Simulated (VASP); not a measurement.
# MnSi (Brownleeite): structure and properties in VASP

How well does optB86b-vdW + U reproduce what experiment finds for MnSi (Brownleeite)? The cell is relaxed first, and properties follow on it. The steps: relaxing cell and atoms (optB86b-vdW + U), second relaxation, single point with fields (optB86b-vdW + U), bands along the symmetry lines (optB86b-vdW + U), total and projected DOS (optB86b-vdW + U), vibrations at Γ (optB86b-vdW + U), volume scan with optB86b-vdW + U, fit for optB86b-vdW + U and independent-particle dielectric function (optB86b-vdW + U). The start is a cell from a database of measured crystal structures.

Method: optB86b-vdW, DFT+U (Mn d 4 eV), spin-polarised from a ferromagnetic start; plane waves and PAW (Mn_pv, Si), in VASP 6.6.1.

**What experiment says.**

“Strain in epitaxial MnSi films on Si(111) in the thick film limit studied by polarization-dependent extended x-ray absorption fine structure” (2016, arxiv:1611.07736) quotes from earlier work for MnSi, B20 cubic (bulk, quoted from literature, 300 K): lattice constant a 4.556 Å [literature room-temperature value quoted as background].

“A Raman study of the temperature and magnetic field dependence of electronic and lattice properties in MnSi” (2014, arxiv:1401.2003) reports for MnSi, cubic B20, by Raman scattering, 532.3 nm (cleaved single crystal, RRR about 100, 17 K): Raman mode (E (lower)) 196.9 ± 0.2 cm⁻¹ [measured in the helimagnetic phase below TC]; Raman mode (E (upper)) 323.4 ± 0.2 cm⁻¹ [measured in the helimagnetic phase below TC].

For MnSi, cubic B20 (bulk crystal, 0 K), “Understanding the muSR spectra of MnSi without magnetic polarons” (2014, arxiv:1405.0140) quotes earlier work: moment of Mn (static ordered moment per Mn, T to 0 K) about 0.4 μB [Rounded literature value for the low-temperature limit].

Report form: the programs' logs are mostly left out.

**1. The structure**

Before any relaxation, the start is as follows. Symmetry: P2_13, No. 198, cubic system. Conventional cell: a = 4.556 Å, b = 4.556 Å, c = 4.556 Å, α = 90.00°, β = 90.00°, γ = 90.00°. Nearest to Mn lie 7 Si at 2.30 to 2.53 Å. Si has 7 Mn at 2.30 to 2.53 Å nearest. Farther neighbours are not listed.

**2. Relaxing cell and atoms (optB86b-vdW + U)**

The start need not lie at this functional's minimum. ISIF = 3 frees volume, shape and positions, and EDIFFG sets the threshold on forces and stress at which the search stops. optB86b-vdW pairs nonlocal correlation with a less repulsive exchange of B86b form. LUSE_VDW switches on a nonlocal correlation term for dispersion. A Hubbard U penalises fractional filling of the localised shell, which semilocal functionals favour.

The input, INCAR:

```
SYSTEM = MnSi
PREC = Accurate
ENCUT = 400
EDIFF = 1E-06
NELM = 100
ISMEAR = 0
SIGMA = 0.05
LREAL = .FALSE.
ALGO = Normal
GGA = MK
AGGAC = 0
LUSE_VDW = .TRUE.
PARAM1 = 0.1234
PARAM2 = 1
LASPH = .TRUE.
NBANDS = 56
ISPIN = 2
MAGMOM = 4 4 4 4 0 0 0 0
LDAU = .TRUE.
LDAUTYPE = 2
LDAUL = 2 -1
LDAUU = 4 0
LDAUJ = 0 0
LDAUPRINT = 1
LMAXMIX = 4
LORBIT = 11
LWAVE = .FALSE.
LCHARG = .FALSE.
KPAR = 4
IBRION = 2
NSW = 60
ISIF = 3
EDIFFG = -0.01
```

The input, POSCAR:

```
MnSi
1.0
    4.5564300000      0.0000000000      0.0000000000
    0.0000000000      4.5564300000      0.0000000000
    0.0000000000      0.0000000000      4.5564300000
Mn Si
4 4
Direct
    0.1381000000      0.1381000000      0.1381000000
    0.3619000000      0.8619000000      0.6381000000
    0.6381000000      0.3619000000      0.8619000000
    0.8619000000      0.6381000000      0.3619000000
    0.8462000000      0.8462000000      0.8462000000
    0.6538000000      0.1538000000      0.3462000000
    0.3462000000      0.6538000000      0.1538000000
    0.1538000000      0.3462000000      0.6538000000
```

The input, KPOINTS:

```
Automatic mesh
0
Gamma
5 5 5
0 0 0
```

PAW data sets: Mn_pv and Si (PBE family, release 64).

Started as:

```bash
$ mpirun -np 4 vasp_std
```

Run time: 7.2 min. Hardware: 4 MPI ranks of Intel Xeon 6975P-C (Granite Rapids), shared host; peak memory 1.6 GiB.

The magnetic state follows from one typed start and may not be the lowest. The k-mesh is coarse for a metal. A U on the itinerant d states of such a compound is hard to justify; it moves the bands at the Fermi level and favours large moments. The PAW data sets were made with PBE, which is usual practice but a small mismatch for other functionals. After so large a change of volume the plane waves of the start cell no longer fit, so the final stress carries a basis-set error. The run keeps the 12 symmetry operations of its start, so it cannot find a distortion of lower symmetry.

Relaxation path:

```
step  energy less that of the first step (eV)  largest force (eV/Å)  pressure (GPa)  volume (Å³)
   1                                   0.0000                0.5254           15.97        94.60
   2                                  -0.8803                0.2166            4.84       111.67
   3                                  -0.9615                0.0912           -1.13       122.06
   4                                  -0.9679                0.1144           -0.24       120.09
   5                                  -0.9681                0.1146           -0.15       119.54
   6                                  -0.9687                0.1085           -0.39       119.00
   7                                  -0.9595                0.1504            1.64       115.29
   8                                  -0.9700                0.1021           -0.54       118.46
   9                                  -0.9709                0.1194            0.34       116.87
  10                                  -0.9717                0.1064           -0.22       117.66
  11                                  -0.9742                0.0716           -0.16       117.53
  12                                  -0.9759                0.0301           -0.06       117.37
  13                                  -0.9749                0.0508            0.15       117.06
  14                                  -0.9762                0.0101            0.03       117.27
  15                                  -0.9762                0.0092            0.02       117.28
```

```csv
"conventional cell, symmetrised",before,after,change
a (Å),4.556,4.895,+7.4 %
b (Å),4.556,4.895,+7.4 %
c (Å),4.556,4.895,+7.4 %
volume (Å³/atom),11.82,14.66,+24.0 %
```

The atoms that moved most (Å, as changes of fractional coordinates times the final cell):

| atom | dx | dy | dz | length |
| --- | --- | --- | --- | --- |
| Mn2 | -0.030 | -0.030 | 0.030 | 0.053 |
| Mn3 | 0.030 | -0.030 | -0.030 | 0.053 |
| Mn4 | -0.030 | 0.030 | -0.030 | 0.053 |
| Mn1 | 0.030 | 0.030 | 0.030 | 0.053 |
| Si6 | 0.010 | 0.010 | -0.010 | 0.018 |
| Si7 | -0.010 | 0.010 | 0.010 | 0.018 |
| Si8 | 0.010 | -0.010 | 0.010 | 0.018 |
| Si5 | -0.010 | -0.010 | -0.010 | 0.018 |

The relaxed structure:

```xyz
8
Lattice="4.8949 0.0000 0.0000 0.0000 4.8949 0.0000 0.0000 0.0000 4.8949" Properties=species:S:1:pos:R:3 pbc="T T T"
Mn    0.7063    0.7063    0.7063
Mn    1.7411    4.1885    3.1538
Mn    3.1538    1.7411    4.1885
Mn    4.1885    3.1538    1.7411
Si    4.1317    4.1317    4.1317
Si    3.2106    0.7631    1.6843
Si    1.6843    3.2106    0.7631
Si    0.7631    1.6843    3.2106
```

Numbers from this step:

```
electrons                                         : 68
bands                                             : 56
irreducible k-points                              : 11
symmetry operations                               : 12
free energy (TOTEN)                               : -29.77 eV
energy at zero smearing                           : -29.76 eV
Fermi energy                                      : 8.916 eV
pressure                                          : 0.02439 GPa
moment of the cell, from the last line of the log : 13.56 μB
metallic                                          : yes
SCF cycles over all ionic steps                   : 143
```

Spin moment in the PAW sphere by atom:

| atom | spin moment in the PAW sphere (μB) |
| --- | --- |
| Mn1 | 3.76 |
| Mn2 | 3.76 |
| Mn3 | 3.76 |
| Mn4 | 3.76 |
| Si5 | -0.18 |
| Si6 | -0.18 |
| Si7 | -0.18 |
| Si8 | -0.18 |

It ends with a largest force of 0.009 eV/Å and a pressure of 0.02 GPa. The volume lies +24.0 % from that of the database's start. That is far more than a functional's usual error.

**3. Second relaxation**

A relaxation keeps the plane waves of the cell it began with, so it is repeated from the new cell, on a basis made for it.

INCAR is that of step 2.

The input, POSCAR:

```
MnSi
1.0
    4.8948674307      0.0000000000      0.0000000000
    0.0000000000      4.8948674307      0.0000000000
    0.0000000000      0.0000000000      4.8948674307
Mn Si
4 4
Direct
    0.1442991741      0.1442991741      0.1442991741
    0.3557008259      0.8557008259      0.6442991741
    0.6442991741      0.3557008259      0.8557008259
    0.8557008259      0.6442991741      0.3557008259
    0.8440958379      0.8440958379      0.8440958379
    0.6559041621      0.1559041621      0.3440958379
    0.3440958379      0.6559041621      0.1559041621
    0.1559041621      0.3440958379      0.6559041621
```

KPOINTS is that of step 2.

Started as:

```bash
$ mpirun -np 4 vasp_std
```

Elapsed: 80 s, on 4 MPI ranks; peak memory 1.8 GiB.

The steps of the relaxation:

| step | energy less that of the first step (eV) | largest force (eV/Å) | pressure (GPa) | volume (Å³) |
| --- | --- | --- | --- | --- |
| 1 | 0.0000 | 0.0087 | -0.26 | 117.28 |
| 2 | -0.0003 | 0.0073 | 0.04 | 116.88 |

```
conventional cell, symmetrised  before  after  change
                         a (Å)   4.895  4.889  -0.1 %
                         b (Å)   4.895  4.889  -0.1 %
                         c (Å)   4.895  4.889  -0.1 %
              volume (Å³/atom)   14.66  14.61  -0.3 %
```

The relaxed structure:

```
Mn Si
1.0
     4.88930    0.00000    0.00000
     0.00000    4.88930    0.00000
     0.00000    0.00000    4.88930
Mn Si
4 4
Cartesian
  0.7057 0.7057 0.7057
  1.7390 4.1836 3.1503
  3.1503 1.7390 4.1836
  4.1836 3.1503 1.7390
  4.1273 4.1273 4.1273
  3.2067 0.7620 1.6826
  1.6826 3.2067 0.7620
  0.7620 1.6826 3.2067
```

This step gave:

| Quantity | Value |
| --- | --- |
| free energy (TOTEN) | -29.86 eV |
| energy at zero smearing | -29.86 eV |
| Fermi energy | 8.946 eV |
| pressure | 0.03613 GPa |
| SCF cycles over all ionic steps | 27 |

It ends with a largest force of 0.007 eV/Å and a pressure of 0.04 GPa.

**4. Single point with fields (optB86b-vdW + U)**

A single point on the relaxed cell gives a clean self-consistent state, with density, ELF and potential written out.

Edit INCAR of step 3 so:

```diff
@@ -27,7 +27,5 @@
 LWAVE = .FALSE.
-LCHARG = .FALSE.
-KPAR = 4
-IBRION = 2
-NSW = 60
-ISIF = 3
-EDIFFG = -0.01
+LCHARG = .TRUE.
+ISIF = 2
+LELF = .TRUE.
+LVHAR = .TRUE.
```

The input, POSCAR:

```
MnSi
1.0
    4.8892970227      0.0000000000      0.0000000000
    0.0000000000      4.8892970227      0.0000000000
    0.0000000000      0.0000000000      4.8892970227
Mn Si
4 4
Direct
    0.1443272968      0.1443272968      0.1443272968
    0.3556727032      0.8556727032      0.6443272968
    0.6443272968      0.3556727032      0.8556727032
    0.8556727032      0.6443272968      0.3556727032
    0.8441453037      0.8441453037      0.8441453037
    0.6558546963      0.1558546963      0.3441453037
    0.3441453037      0.6558546963      0.1558546963
    0.1558546963      0.3441453037      0.6558546963
```

KPOINTS is that of step 3.

Started as:

```bash
$ mpirun -np 4 vasp_std
```

The job ended after 25 s (4 MPI ranks; peak memory 0.98 GiB).

With spin, VASP writes an ELF for each channel.

Numbers from this step:

```yaml
scf_cycles: 18
pressure: 0.03244 GPa
```

Valence electrons inside each PAW sphere by angular momentum. Sphere charges, by row:

| atom | s (e) | p (e) | d (e) | tot (e) |
| --- | --- | --- | --- | --- |
| Mn1 | 0.291 | 6.276 | 5.035 | 11.6 |
| Mn2 | 0.291 | 6.276 | 5.035 | 11.6 |
| Mn3 | 0.291 | 6.276 | 5.035 | 11.6 |
| Mn4 | 0.291 | 6.276 | 5.035 | 11.6 |
| Si5 | 0.797 | 0.816 | 0 | 1.613 |
| Si6 | 0.797 | 0.816 | 0 | 1.613 |
| Si7 | 0.797 | 0.816 | 0 | 1.613 |
| Si8 | 0.797 | 0.816 | 0 | 1.613 |

Spin density in the ac plane at fractional y = 0.144, with atoms of Mn and Si within 0.2 Å of it.

Ten even steps from '_' (0.0 e/Å³) to '@' (5.1 e/Å³), each cell a mean:
```
____________________________
____________________________
____________________________
____________________________
____________________________
____________________________
____________________________
____________________________
____________________________
____________________________
..--++::____________________
::##@@++____________________
..++##--____________________
__..::..____________________
```
Columns run along a (4.9 Å), rows up along c (4.9 Å). Atoms in or near the plane, at fractional coordinates: Mn at (0.14, 0.14), Si at (0.66, 0.34).

Electrostatic potential energy in the ac plane at fractional y = 0.144, with atoms of Mn and Si within 0.2 Å of it. With pseudopotentials it is smooth inside the atoms' cores, unlike the true potential.

Ten even steps from '0' (-67 eV) to '9' (1 eV), each cell a mean:
```
98899999999999
99999999989999
99999999999999
99999999999999
98889999999999
99899999999999
99999999878999
99999997313799
99999985000599
86679985000589
53347997424898
42236999878998
53236999999998
75468999999999
```
Columns run along a (4.9 Å; values clipped at the 3rd and 97th percentile), rows up along c (4.9 Å). Atoms in or near the plane, at fractional coordinates: Mn at (0.14, 0.14), Si at (0.66, 0.34).

ELF of up spins in the ac plane at fractional y = 0.144, with atoms of Mn and Si within 0.2 Å of it. It is the smooth field of the valence electrons, not physical close to the nuclei.

Ten even steps from '0' (0.02) to '9' (0.71), each cell a mean:
```
22222222222333
43333222222344
56765322222345
68886422223344
68986433333333
57986445776433
46775468998643
34544579867864
22223589525884
23332489526983
32233379879963
30023258999742
31023235666432
33332222333332
```
Columns run along a (4.9 Å), rows up along c (4.9 Å). Atoms in or near the plane, at fractional coordinates: Mn at (0.14, 0.14), Si at (0.66, 0.34).

In this run the pressure is 0.03 GPa, small enough to go on.

**5. Bands along the symmetry lines (optB86b-vdW + U)**

The mesh alone shows little of the dispersion and can miss band extrema, so KPOINTS_OPT adds a path through the symmetry points after the self-consistent cycle.

Edit INCAR of step 4 so:

```diff
@@ -15,5 +15,5 @@
 LASPH = .TRUE.
-NBANDS = 56
+NBANDS = 67
 ISPIN = 2
-MAGMOM = 4 4 4 4 0 0 0 0
+MAGMOM = 3.754 3.754 3.754 3.754 -0.182 -0.182 -0.182 -0.182
 LDAU = .TRUE.
@@ -27,5 +27,3 @@
 LWAVE = .FALSE.
-LCHARG = .TRUE.
-ISIF = 2
-LELF = .TRUE.
-LVHAR = .TRUE.
+LCHARG = .FALSE.
+KPAR = 4
```

POSCAR is that of step 4.

KPOINTS is that of step 4.

The input, KPOINTS_OPT:

```
Line mode
12
Line-mode
Reciprocal
  0.00000000   0.00000000   0.00000000 GAMMA
  0.00000000   0.50000000   0.00000000 X

  0.00000000   0.50000000   0.00000000 X
  0.50000000   0.50000000   0.00000000 M

  0.50000000   0.50000000   0.00000000 M
  0.00000000   0.00000000   0.00000000 GAMMA

  0.00000000   0.00000000   0.00000000 GAMMA
  0.50000000   0.50000000   0.50000000 R

  0.50000000   0.50000000   0.50000000 R
  0.00000000   0.50000000   0.00000000 X

  0.50000000   0.50000000   0.00000000 M
  0.50000000   0.50000000   0.50000000 R
```

Started as:

```bash
$ mpirun -np 4 vasp_std
```

Wall time 92 s (4 MPI ranks); peak memory 1.8 GiB; 5.2 min of CPU time.

Numbers from this step:

| Item | Value |
| --- | --- |
| SCF cycles | 19 |
| bands | 67 |
| pressure | 0.04226 GPa |

Spin up. The electronic bands at the labelled points (eV, zero at the Fermi level; # counts the bands kept):

```csv
point,#26,#27,#28,#29,#30,#31,#32,#33
Γ,-2.55,-2.55,0.29,0.29,0.29,1.12,1.12,1.72
0.55 of the way,-2.56,-1.01,-0.71,-0.64,-0.36,0.25,1.76,2.24
X,-2.68,-1.18,-1.18,-0.97,-0.97,2.03,2.03,2.53
0.45 of the way,-2.61,-1.23,-1.23,0.16,0.16,0.85,0.85,1.71
M,-1.76,-1.71,-1.71,-0.44,-0.44,0.44,0.44,3.51
0.55 of the way,-2.42,-1.17,-0.87,-0.36,0.17,0.41,0.93,2.00
Γ,-2.55,-2.55,0.29,0.29,0.29,1.12,1.12,1.72
0.55 of the way,-2.59,-2.19,-0.72,-0.33,0.70,1.34,1.96,2.15
R,-2.91,-2.91,-2.91,3.09,3.09,3.09,3.09,3.83
0.45 of the way,-2.98,-1.75,-1.75,0.52,0.52,2.02,2.02,3.10
X,-2.68,-1.18,-1.18,-0.97,-0.97,2.03,2.03,2.53
jump to M,-1.76,-1.71,-1.71,-0.44,-0.44,0.44,0.44,3.51
0.45 of the way,-2.63,-2.33,-2.33,0.86,0.86,2.00,2.00,3.76
R,-2.91,-2.91,-2.91,3.09,3.09,3.09,3.09,3.83
```

Of the projections kept (Mn, Si), the largest for each band there; the rest of the weight can lie on other orbitals:

```
point      #26      #27      #28      #29      #30      #31      #32      #33
    Γ  Mn 0.90  Mn 0.90  Si 0.55  Si 0.55  Si 0.55  Mn 0.57  Mn 0.57  Mn 0.61
    X  Mn 0.81  Mn 0.80  Mn 0.80  Mn 0.75  Mn 0.75  Si 0.54  Si 0.54  Si 0.52
    M  Mn 0.71  Mn 0.68  Mn 0.68  Mn 0.67  Mn 0.67  Mn 0.69  Mn 0.69  Si 0.59
    Γ  Mn 0.90  Mn 0.90  Si 0.55  Si 0.55  Si 0.55  Mn 0.57  Mn 0.57  Mn 0.61
    R  Mn 0.94  Mn 0.94  Mn 0.94  Si 0.80  Si 0.80  Si 0.80  Si 0.80  Si 0.70
    X  Mn 0.81  Mn 0.80  Mn 0.80  Mn 0.75  Mn 0.75  Si 0.54  Si 0.54  Si 0.52
```

Spin down. Electronic bands along the path, in eV, zero at the Fermi level; # counts the bands kept:

| point | #13 | #14 | #15 | #16 | #17 | #18 | #19 | #20 |
| --- | --- | --- | --- | --- | --- | --- | --- | --- |
| Γ | -0.93 | -0.81 | -0.81 | -0.81 | 0.03 | 0.03 | 0.03 | 2.15 |
| 0.55 of the way | -0.95 | -0.43 | -0.40 | -0.34 | 0.15 | 0.25 | 0.26 | 1.77 |
| X | -0.54 | -0.54 | -0.28 | -0.28 | 0.17 | 0.17 | 1.32 | 1.32 |
| 0.45 of the way | -1.05 | -1.05 | 0.03 | 0.03 | 0.57 | 0.57 | 1.41 | 1.41 |
| M | -0.58 | -0.58 | 0.32 | 0.32 | 1.09 | 1.09 | 1.36 | 1.36 |
| 0.55 of the way | -0.96 | -0.64 | -0.25 | -0.10 | 0.18 | 0.25 | 0.69 | 1.74 |
| Γ | -0.93 | -0.81 | -0.81 | -0.81 | 0.03 | 0.03 | 0.03 | 2.15 |
| 0.55 of the way | -0.84 | -0.67 | -0.46 | 0.08 | 0.72 | 0.81 | 1.13 | 1.65 |
| R | -0.47 | -0.47 | -0.47 | -0.47 | 1.63 | 1.63 | 1.63 | 1.63 |
| 0.45 of the way | -0.75 | -0.75 | -0.04 | -0.04 | 0.96 | 0.96 | 1.49 | 1.49 |
| X | -0.54 | -0.54 | -0.28 | -0.28 | 0.17 | 0.17 | 1.32 | 1.32 |
| jump to M | -0.58 | -0.58 | 0.32 | 0.32 | 1.09 | 1.09 | 1.36 | 1.36 |
| 0.45 of the way | -0.50 | -0.50 | 0.12 | 0.12 | 1.26 | 1.26 | 1.47 | 1.47 |
| R | -0.47 | -0.47 | -0.47 | -0.47 | 1.63 | 1.63 | 1.63 | 1.63 |

Of the projections kept (Mn, Si), the largest for each band there; the rest of the weight can lie on other orbitals:

| point | #13 | #14 | #15 | #16 | #17 | #18 | #19 | #20 |
| --- | --- | --- | --- | --- | --- | --- | --- | --- |
| Γ | Mn 0.76 | Mn 0.70 | Mn 0.70 | Mn 0.70 | Mn 0.98 | Mn 0.98 | Mn 0.98 | Mn 0.96 |
| X | Mn 0.77 | Mn 0.77 | Mn 0.83 | Mn 0.83 | Mn 0.87 | Mn 0.87 | Mn 0.96 | Mn 0.96 |
| M | Mn 0.84 | Mn 0.84 | Mn 0.82 | Mn 0.82 | Mn 0.92 | Mn 0.92 | Mn 0.98 | Mn 0.98 |
| Γ | Mn 0.76 | Mn 0.70 | Mn 0.70 | Mn 0.70 | Mn 0.98 | Mn 0.98 | Mn 0.98 | Mn 0.96 |
| R | Mn 0.77 | Mn 0.77 | Mn 0.77 | Mn 0.77 | Mn 0.94 | Mn 0.94 | Mn 0.94 | Mn 0.94 |
| X | Mn 0.77 | Mn 0.77 | Mn 0.83 | Mn 0.83 | Mn 0.87 | Mn 0.87 | Mn 0.96 | Mn 0.96 |

There is no gap at this level.

Spin up: of the bands kept, 3 cross the Fermi level on this path. Spin down: of the bands kept, 3 cross the Fermi level on this path.

[end of part 1 of 3]

[Lines on the potential files, build, host, timing and source positions are cut from VASP's logs without a mark.]

[Logs are printed without paths, hosts, clocks, repeated set-up lines and the standing remarks that a program may print on its own settings, such as how far it seeks lower states.]

[Hosts, paths, dates, database ids (printed as entryN), source tags and the programs' standing remarks are cut or masked in the printed files.]

[A measured line is paired with the nearest computed mode of its activity, which favours agreement.]

[In band tables of VASP the shares of atoms and orbitals are scaled to a sum of 1 inside the atoms' spheres.]
